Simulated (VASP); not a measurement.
# BiSb (R3m) in VASP: single point with r2SCAN

Aim: the single point of BiSb with r2SCAN.

Program: VASP 6.6.1. These are calculated values, not measurements. Logs are shortened: lines on timing, memory, paths and dates and some standing lists are left out, and cuts for length are marked.

## 1. The cell of the first run

It takes space group R3m (No. 160, trigonal). The conventional cell has a = 4.430 Å, b = 4.430 Å, c = 11.375 Å, α = 90.00°, β = 90.00°, γ = 120.00°. Sb (site symmetry 3m) has 6 Bi at 3.01 to 3.38 Å within 4.0 Å. Bi (site symmetry 3m) has 6 Sb at 3.01 to 3.38 Å within 4.0 Å.

## 2. Single point, r2SCAN

Contents of POSCAR:

```
BiSb
1.0
    2.2149949876      1.2788277933      3.7917391967
   -2.2149949876      1.2788277933      3.7917391967
    0.0000000000     -2.5576560637      3.7917390358
Sb Bi
1 1
Direct
    0.7638769546      0.7638769546      0.7638769546
    0.2361210454      0.2361210454      0.2361210454
```

Contents of INCAR.step1:

```
SYSTEM = BiSb
PREC     = Accurate       ! precision mode
ENCUT    = 520            ! plane-wave cutoff, eV
ISMEAR   = 0              ! smearing method
SIGMA    = 0.01           ! smearing width, eV
LREAL    = .FALSE.        ! projectors in reciprocal space
LASPH    = .TRUE.         ! aspherical terms in the spheres
NELM     = 100            ! most SCF steps
NBANDS   = 17             ! bands
GGA      = PE             ! functional
ALGO     = Normal         ! electronic algorithm
EDIFF    = 1E-4           ! SCF threshold, eV
LWAVE    = .TRUE.         ! write WAVECAR
LCHARG   = .FALSE.        ! write CHGCAR
```

Contents of INCAR.step2:

```
SYSTEM = BiSb
PREC     = Accurate       ! precision mode
ENCUT    = 520            ! plane-wave cutoff, eV
EDIFF    = 1E-6           ! SCF threshold, eV
ISMEAR   = 0              ! smearing method
SIGMA    = 0.01           ! smearing width, eV
LREAL    = .FALSE.        ! projectors in reciprocal space
LASPH    = .TRUE.         ! aspherical terms in the spheres
NELM     = 100            ! most SCF steps
ALGO     = Normal         ! electronic algorithm
ISIF     = 2              ! what is computed and relaxed
LWAVE    = .FALSE.        ! write WAVECAR
LCHARG   = .FALSE.        ! write CHGCAR
METAGGA  = R2SCAN         ! meta-GGA
LMIXTAU  = .TRUE.       
NBANDS   = 17             ! bands
ISTART   = 1
```

Contents of KPOINTS:

```
regular mesh
0
G
  12 12 12
  0 0 0
```

Potentials or basis: VASP PAW PBE potentials, release 64 (Sb, Bi_d).

The run is started by

```bash
cat potpaw_PBE.64/Sb/POTCAR potpaw_PBE.64/Bi_d/POTCAR > POTCAR
cp INCAR.step1 INCAR
mpirun -np 1 vasp_std > vasp.out
cp INCAR.step2 INCAR
mpirun -np 1 vasp_std > vasp.out
```

OUTCAR:

```text
SYSTEM = BiSb
   PREC = Accurate
   ENCUT = 520
   EDIFF = 1E-6
   ISMEAR = 0
   LREAL = .FALSE.
   LASPH = .TRUE.
   NELM = 100
   ISIF = 2
   METAGGA = R2SCAN
   ISTART = 1

 ion  position               nearest neighbor table
   1  0.764  0.764  0.764-   2 3.01   2 3.01   2 3.01   2 3.38   2 3.38   2 3.38
   2  0.236  0.236  0.236-   1 3.01   1 3.01   1 3.01   1 3.38   1 3.38   1 3.38

  LATTYP: Found a trigonal (rhomboedric) cell.
 ALAT       =     4.5737172470
 COS(alpha) =     0.5309308551

  Lattice vectors:

 A1 = (   2.2149949876,   1.2788277933,   3.7917391967)
 A2 = (  -2.2149949876,   1.2788277933,   3.7917391967)
 A3 = (   0.0000000000,  -2.5576560637,   3.7917390358)

Analysis of symmetry for initial positions (statically):
=====================================================================
 Subroutine PRICEL returns:
 Original cell was already a primitive cell.

 Routine SETGRP: Setting up the symmetry group for a
 trigonal (rhombohedral) supercell.

 Subroutine GETGRP returns: Found  6 space group operations
 (whereof  6 operations were pure point group operations)
 out of a pool of 12 trial point group operations.

The static configuration has the point symmetry C_3v.

Analysis of symmetry for dynamics (positions and initial velocities):
=====================================================================
 Subroutine PRICEL returns:
 Original cell was already a primitive cell.

 Routine SETGRP: Setting up the symmetry group for a
 trigonal (rhombohedral) supercell.

 Subroutine GETGRP returns: Found  6 space group operations
 (whereof  6 operations were pure point group operations)
 out of a pool of 12 trial point group operations.

The dynamic configuration has the point symmetry C_3v.

 Subroutine INISYM returns: Found  6 space group operations
 (whereof  6 operations are pure point group operations),
 and found     1 'primitive' translations

----------------------------------------------------------------------------------------

                                     Primitive cell

  volume of cell :      64.4428

  direct lattice vectors                    reciprocal lattice vectors
     2.214994988  1.278827793  3.791739197     0.225734145  0.130327666  0.087910413
    -2.214994988  1.278827793  3.791739197    -0.225734145  0.130327666  0.087910413
     0.000000000 -2.557656064  3.791739036     0.000000000 -0.260655343  0.087910397

  length of vectors
     4.573717247  4.573717247  4.573717247     0.275080798  0.275080798  0.275080798

  position of ions in fractional coordinates (direct lattice)
     0.763876955  0.763876955  0.763876955
     0.236121045  0.236121045  0.236121045

  ion indices of the primitive-cell ions
   primitive index   ion index
                 1           1
                 2           2

----------------------------------------------------------------------------------------

 KPOINTS: regular mesh

Automatic generation of k-mesh.
 Grid dimensions read from file:
 generate k-points for:   12   12   12

 Generating k-lattice:

  Cartesian coordinates                     Fractional coordinates (reciprocal lattice)
     0.018811179  0.010860639  0.007325868     0.083333333 -0.000000000  0.000000000
    -0.018811179  0.010860639  0.007325868    -0.000000000  0.083333333  0.000000000
     0.000000000 -0.021721279  0.007325866     0.000000000  0.000000000  0.083333333

  Length of vectors
     0.022923400  0.022923400  0.022923400

  Shift w.r.t. Gamma in fractional coordinates (k-lattice)
     0.000000000  0.000000000  0.000000000

 Subroutine IBZKPT returns following result:
 ===========================================

 Found    189 irreducible k-points:

 Following reciprocal coordinates:
            Coordinates               Weight
  0.000000  0.000000  0.000000      1.000000
  0.083333 -0.000000 -0.000000      6.000000
  0.166667 -0.000000 -0.000000      6.000000
  0.250000 -0.000000 -0.000000      6.000000
  0.333333 -0.000000 -0.000000      6.000000
  0.416667 -0.000000 -0.000000      6.000000
[... 16 lines left out ...]
  0.500000  0.166667  0.000000     12.000000
 -0.416667  0.166667  0.000000     12.000000
 [... further k-points ...]
   k-points           NKPTS =    189   k-points in BZ     NKDIM =    189   number of bands    NBANDS=     17
   number of dos      NEDOS =    301   number of ions     NIONS =      2
   total plane-waves  NPLWV =  46656
   dimension x,y,z NGX =    36 NGY =   36 NGZ =   36
   dimension x,y,z NGXF=    72 NGYF=   72 NGZF=   72
   ions per type =               1   1
   NGX,Y,Z   is equivalent  to a cutoff of  13.09, 13.09, 13.09 a.u.
   NGXF,Y,Z  is equivalent  to a cutoff of  26.17, 26.17, 26.17 a.u.
 SYSTEM =  BiSb
   PREC   = accura    normal or accurate (medium, high low for compatibility)
   ISTART =      1    job   : 0-new  1-cont  2-samecut
   ICHARG =      0    charge: 1-file 2-atom 10-const
   ISPIN  =      1    spin polarized calculation?
   LNONCOLLINEAR =      F non collinear calculations
   LSORBIT =      F    spin-orbit coupling
   LASPH  =      T    aspherical Exc in radial PAW
   ENCUT  =  520.0 eV  38.22 Ry    6.18 a.u.   8.50  8.50  8.50*2*pi/ulx,y,z
   NELM   =    100;   NELMIN=  2; NELMDL=  0     # of ELM steps
   EDIFF  = 0.1E-05   stopping-criterion for ELM
   LREAL  =      F    real-space projection
   EDIFFG = 0.1E-04   stopping-criterion for IOM
   NSW    =      0    number of steps for IOM
   IBRION =     -1    ionic relax: 0-MD 1-quasi-New 2-CG
   NFREE  =      0    steps in history (QN), initial steepest desc. (CG)
   ISIF   =      2    stress and relaxation
   ISYM   =      2    0-nonsym 1-usesym 2-fastsym
   POTIM  = 0.5000    time-step for ionic-motion
   TEBEG  =    0.0;   TEEND  =   0.0 temperature during run
   PSTRESS=    0.0 pullay stress
   NELECT =      20.0000    total number of electrons
   NUPDOWN=      -1.0000    fix difference up-down
   EMIN   =  10.00;   EMAX   =-10.00  energy-range for DOS
   EFERMI =   0.00;   METHOD = LEGACY
   ISMEAR =     0;   SIGMA  =   0.01  broadening in eV -4-tet -1-fermi 0-gaus
   EFERMI_NEDOS =   21; number of points for ismear=-14 and -15
   IALGO  =     38    algorithm
   IMIX   =      4    mixing-type and parameters
     AMIX     =   0.40;   BMIX     =  1.00
     AMIX_MAG =   1.60;   BMIX_MAG =  1.00
  volume/ion in A,a.u.               =      32.22       217.44
  Fermi-wavevector in a.u.,A,eV,Ry     =   1.108392  2.094557 16.715198  1.228532
  Thomas-Fermi vector in A             =   2.244918
   LORBIT       =      0    0 simple, 1 ext, 2 COOP (PROOUT), +10 PAW based schemes
   METAGGA = R2SCAN    functional components
   LHFCALC =     F    Hartree Fock is set to
   AEXX    =    0.0000 exact exchange contribution
   IVDW    =     0    specifies the selected vdW correction
   LEPSILON=     F    determine dielectric tensor
   LRPA    =     F    only Hartree local field effects (RPA)
 non-spin polarized calculation
 Gauss-broadening in eV      SIGMA  =   0.01
  energy-cutoff  :      520.00
  volume of cell :       64.44
 maximum number of plane-waves:      1761
 NGX is ok and might be reduce to    36
   NGX = 17   NGY = 17   NGZ = 17

 number of electron      19.9999999 magnetization

 Free energy of the ion-electron system (eV)
  ---------------------------------------------------
  ext. energy  EPLUGINS =         0.00000000
  ---------------------------------------------------
  free energy    TOTEN  =       -84.19633604 eV

  energy without entropy =      -84.19633604  energy(sigma->0) =      -84.19633604

 E-fermi :   6.7757     XC(G=0): -10.1909

 val. band max:        6.7218438521   @ k =   0.3333   0.1667   0.1667
 cond. band min:       6.8417099883   @ k =   0.5000  -0.0000  -0.0000
 fundamental gap:      0.1198661362
 Fermi energy:         6.7757023146

 k-point     1 :       0.0000    0.0000    0.0000
  band No.  band energies     occupation
      1     -16.8808      2.00000
      2     -16.8808      2.00000
      3     -16.8623      2.00000
      4     -16.8623      2.00000
      5     -16.8607      2.00000
      6      -6.7677      2.00000
[... 9 lines left out ...]
     16      12.6094      0.00000
     17      13.8922      0.00000

 k-point     2 :       0.0833   -0.0000   -0.0000
  band No.  band energies     occupation
      1     -16.8813      2.00000
      2     -16.8806      2.00000
      3     -16.8621      2.00000
      4     -16.8620      2.00000
      5     -16.8601      2.00000
      6      -6.6953      2.00000
[... 9 lines left out ...]
     16      12.6484      0.00000
     17      14.5263      0.00000

 k-point     3 :       0.1667   -0.0000   -0.0000
  band No.  band energies     occupation
      1     -16.8830      2.00000
      2     -16.8805      2.00000
      3     -16.8619      2.00000
      4     -16.8610      2.00000
      5     -16.8584      2.00000
      6      -6.4801      2.00000
[... 9 lines left out ...]
     16      12.9657      0.00000
     17      15.7765      0.00000

 k-point     4 :       0.2500   -0.0000   -0.0000
  band No.  band energies     occupation
      1     -16.8853      2.00000
      2     -16.8809      2.00000
      3     -16.8616      2.00000
      4     -16.8593      2.00000
      5     -16.8559      2.00000
      6      -6.1306      2.00000
[... 9 lines left out ...]
     16      13.5979      0.00000
     17      17.3219      0.00000
[... 343 lines left out ...]
      1     -16.8901      2.00000
      2     -16.8808      2.00000
      3     -16.8616      2.00000
      4     -16.8561      2.00000
      5     -16.8511      2.00000
      6      -5.3312      2.00000
[... 9 lines left out ...]
     16      16.1860      0.00000
     17      16.8536      0.00000

 k-point    23 :       0.5000    0.1667    0.0000
  band No.  band energies     occupation
      1     -16.8903      2.00000
      2     -16.8822      2.00000
      3     -16.8602      2.00000
      4     -16.8558      2.00000
      5     -16.8503      2.00000
      6      -4.8861      2.00000
[... 9 lines left out ...]
     16      16.3347      0.00000
     17      16.7169      0.00000

 k-point    24 :      -0.4167    0.1667    0.0000
  band No.  band energies     occupation
      1     -16.8899      2.00000
      2     -16.8828      2.00000
      3     -16.8597      2.00000
      4     -16.8556      2.00000
      5     -16.8505      2.00000
      6      -4.7630      2.00000
[... 9 lines left out ...]
     16      15.1873      0.00000
     17      17.6819      0.00000

 [... further k-points ...]

------------------------ aborting loop because EDIFF is reached ----------------------------------------

  FORCE on cell =-STRESS in cart. coord.  units (eV):
  Direction    XX          YY          ZZ          XY          YZ          ZX
  --------------------------------------------------------------------------------------
  -------------------------------------------------------------------------------------
  Total        0.6259592      0.6259592      0.7549009      0.0000000     -0.0000000      0.0000000
  in kB       15.5625946     15.5625946     18.7683437      0.0000000     -0.0000001      0.0000000
  external PRESSURE =      16.6311777 kB  Pullay stress =       0.0000000 kB

 VOLUME and BASIS-vectors are now :
 -----------------------------------------------------------------------------
  energy-cutoff  :      520.00
  volume of cell :       64.44
      direct lattice vectors                 reciprocal lattice vectors
     2.214994988  1.278827793  3.791739197     0.225734145  0.130327666  0.087910413
    -2.214994988  1.278827793  3.791739197    -0.225734145  0.130327666  0.087910413
     0.000000000 -2.557656064  3.791739036     0.000000000 -0.260655343  0.087910397

 POSITION                                       TOTAL-FORCE (eV/Angst)
 -----------------------------------------------------------------------------------
      0.00000     -0.00000      8.68927         0.000000     -0.000000      0.101846
      0.00000     -0.00000      2.68593         0.000000      0.000000     -0.101846
 -----------------------------------------------------------------------------------
    total drift:                                0.000000      0.000000     -0.002034

  FREE ENERGIE OF THE ION-ELECTRON SYSTEM (eV)
  ---------------------------------------------------
  free  energy   TOTEN  =       -84.1963360392 eV

  energy  without entropy=      -84.1963360392  energy(sigma->0) =      -84.19633604
```

Run time: 4.1 min. Hardware: 1 thread of Intel Xeon 6975P-C (Granite Rapids), shared host; peak memory 0.37 GiB.

What came out:

| Item | Value |
| --- | --- |
| Free energy | -84.1963 eV |
| Pressure | 1.7 GPa |
| Largest force | 0.102 eV/Å |
| Band gap on the k mesh | 0.12 eV (least direct gap 0.38 eV) |

Forces in eV/Å, atoms in the order of the input:
```
Sb   0.000  0.000  0.102
Bi   0.000  0.000 -0.102
```

Stress tensor (GPa, compression positive):
```
1.56 0.00 0.00
0.00 1.56 0.00
0.00 0.00 1.88
```

Levels at points of the mesh, in eV from the valence-band top:
| k point | band 7 | band 8 | band 9 | band 10 | band 11 | band 12 | band 13 | band 14 |
| --- | --- | --- | --- | --- | --- | --- | --- | --- |
| (0.00, 0.00, 0.00) | -5.94 | -1.76 | -1.56 | -1.56 | 2.79 | 3.22 | 3.22 | 5.87 |
| (0.50, 0.00, 0.00) | -9.85 | -1.41 | -1.35 | -0.26 | 0.12 | 0.60 | 0.75 | 8.44 |
| (0.50, 0.50, 0.00) | -8.43 | -5.29 | -3.50 | -3.42 | 2.45 | 5.43 | 5.89 | 7.53 |
| (0.50, 0.50, 0.50) | -9.53 | -0.87 | -0.87 | -0.46 | 0.40 | 0.40 | 1.12 | 7.94 |

Caveat: the PAW data sets were made with another functional, which shifts forces and pressure a little; spin-orbit coupling is left out, which moves the levels of the heavy elements. A k mesh can miss the band edges.
